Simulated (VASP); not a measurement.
Input of a VASP 6.6.1 run:

Contents of INCAR:

```
PREC = Accurate
ENCUT = 600
EDIFF = 1E-6
ISMEAR = 1
SIGMA = 0.1
LREAL = False
LASPH = True
NELM = 60
ALGO = Normal
ISIF = 3
LWAVE = False
LCHARG = False
LNONCOLLINEAR = True
MAGMOM = 0 0 0 0 0 0 0 0 0 0 0 0
LORBIT = 11
LSORBIT = True
GGA_COMPAT = False
LMAXMIX = 4
GGA = B5
ALDAX = 1.0
AGGAX = 1.0
AGGAC = 1.0
ALDAC = 0.0
IVDW = 11
VDW_S6 = 1.0
VDW_S8 = 1.682
VDW_SR = 1.094
VDW_SR8 = 1.0
IBRION = 2
NSW = 60
EDIFFG = -0.02
```

Contents of KPOINTS:

```
regular mesh
0
Gamma
  5 5 5
```

Contents of POSCAR:

```
NbZn3
1.0
    3.9340000000      0.0000000000      0.0000000000
    0.0000000000      3.9340000000      0.0000000000
    0.0000000000      0.0000000000      3.9340000000
Nb Zn
1 3
Direct
    0.0000000000      0.0000000000      0.0000000000
    0.5000000000      0.5000000000      0.0000000000
    0.5000000000      0.0000000000      0.5000000000
    0.0000000000      0.5000000000      0.5000000000
```

Potentials or basis: VASP PAW PBE potentials, release 64 (Nb_pv, Zn).

Run with:

```bash
$ cat potpaw_PBE.64/Nb_pv/POTCAR potpaw_PBE.64/Zn/POTCAR > POTCAR
$ mpirun -np 1 vasp_ncl > vasp.out
```

Estimate the dispersion energy per atom.

-0.910 eV.

Predict the space group after relaxing (to 0.05 Å).

Pm-3m (No. 221).

What does it give for the relaxed cell?

a = 3.913 Å, b = 3.913 Å, c = 3.913 Å, α = 90.00°, β = 90.00°, γ = 90.00°.

What does it give for the relaxed volume?

14.98 Å³/atom.

Final structure:
```
Nb Zn
1.0
     3.91300    0.00000    0.00000
     0.00000    3.91300    0.00000
     0.00000    0.00000    3.91300
Nb Zn
1 3
Cartesian
  0.0000 0.0000 0.0000
  1.9565 1.9565 0.0000
  1.9565 0.0000 1.9565
  0.0000 1.9565 1.9565
```

Caveat: the PAW data sets were made with another functional, which shifts forces and pressure a little.

The BLYP+D3 cell relaxation with spin-orbit coupling behind this (4 atoms in its input) needed 4 min on one MPI rank of AMD EPYC 7R43 (Zen 3). The host was shared with other jobs.
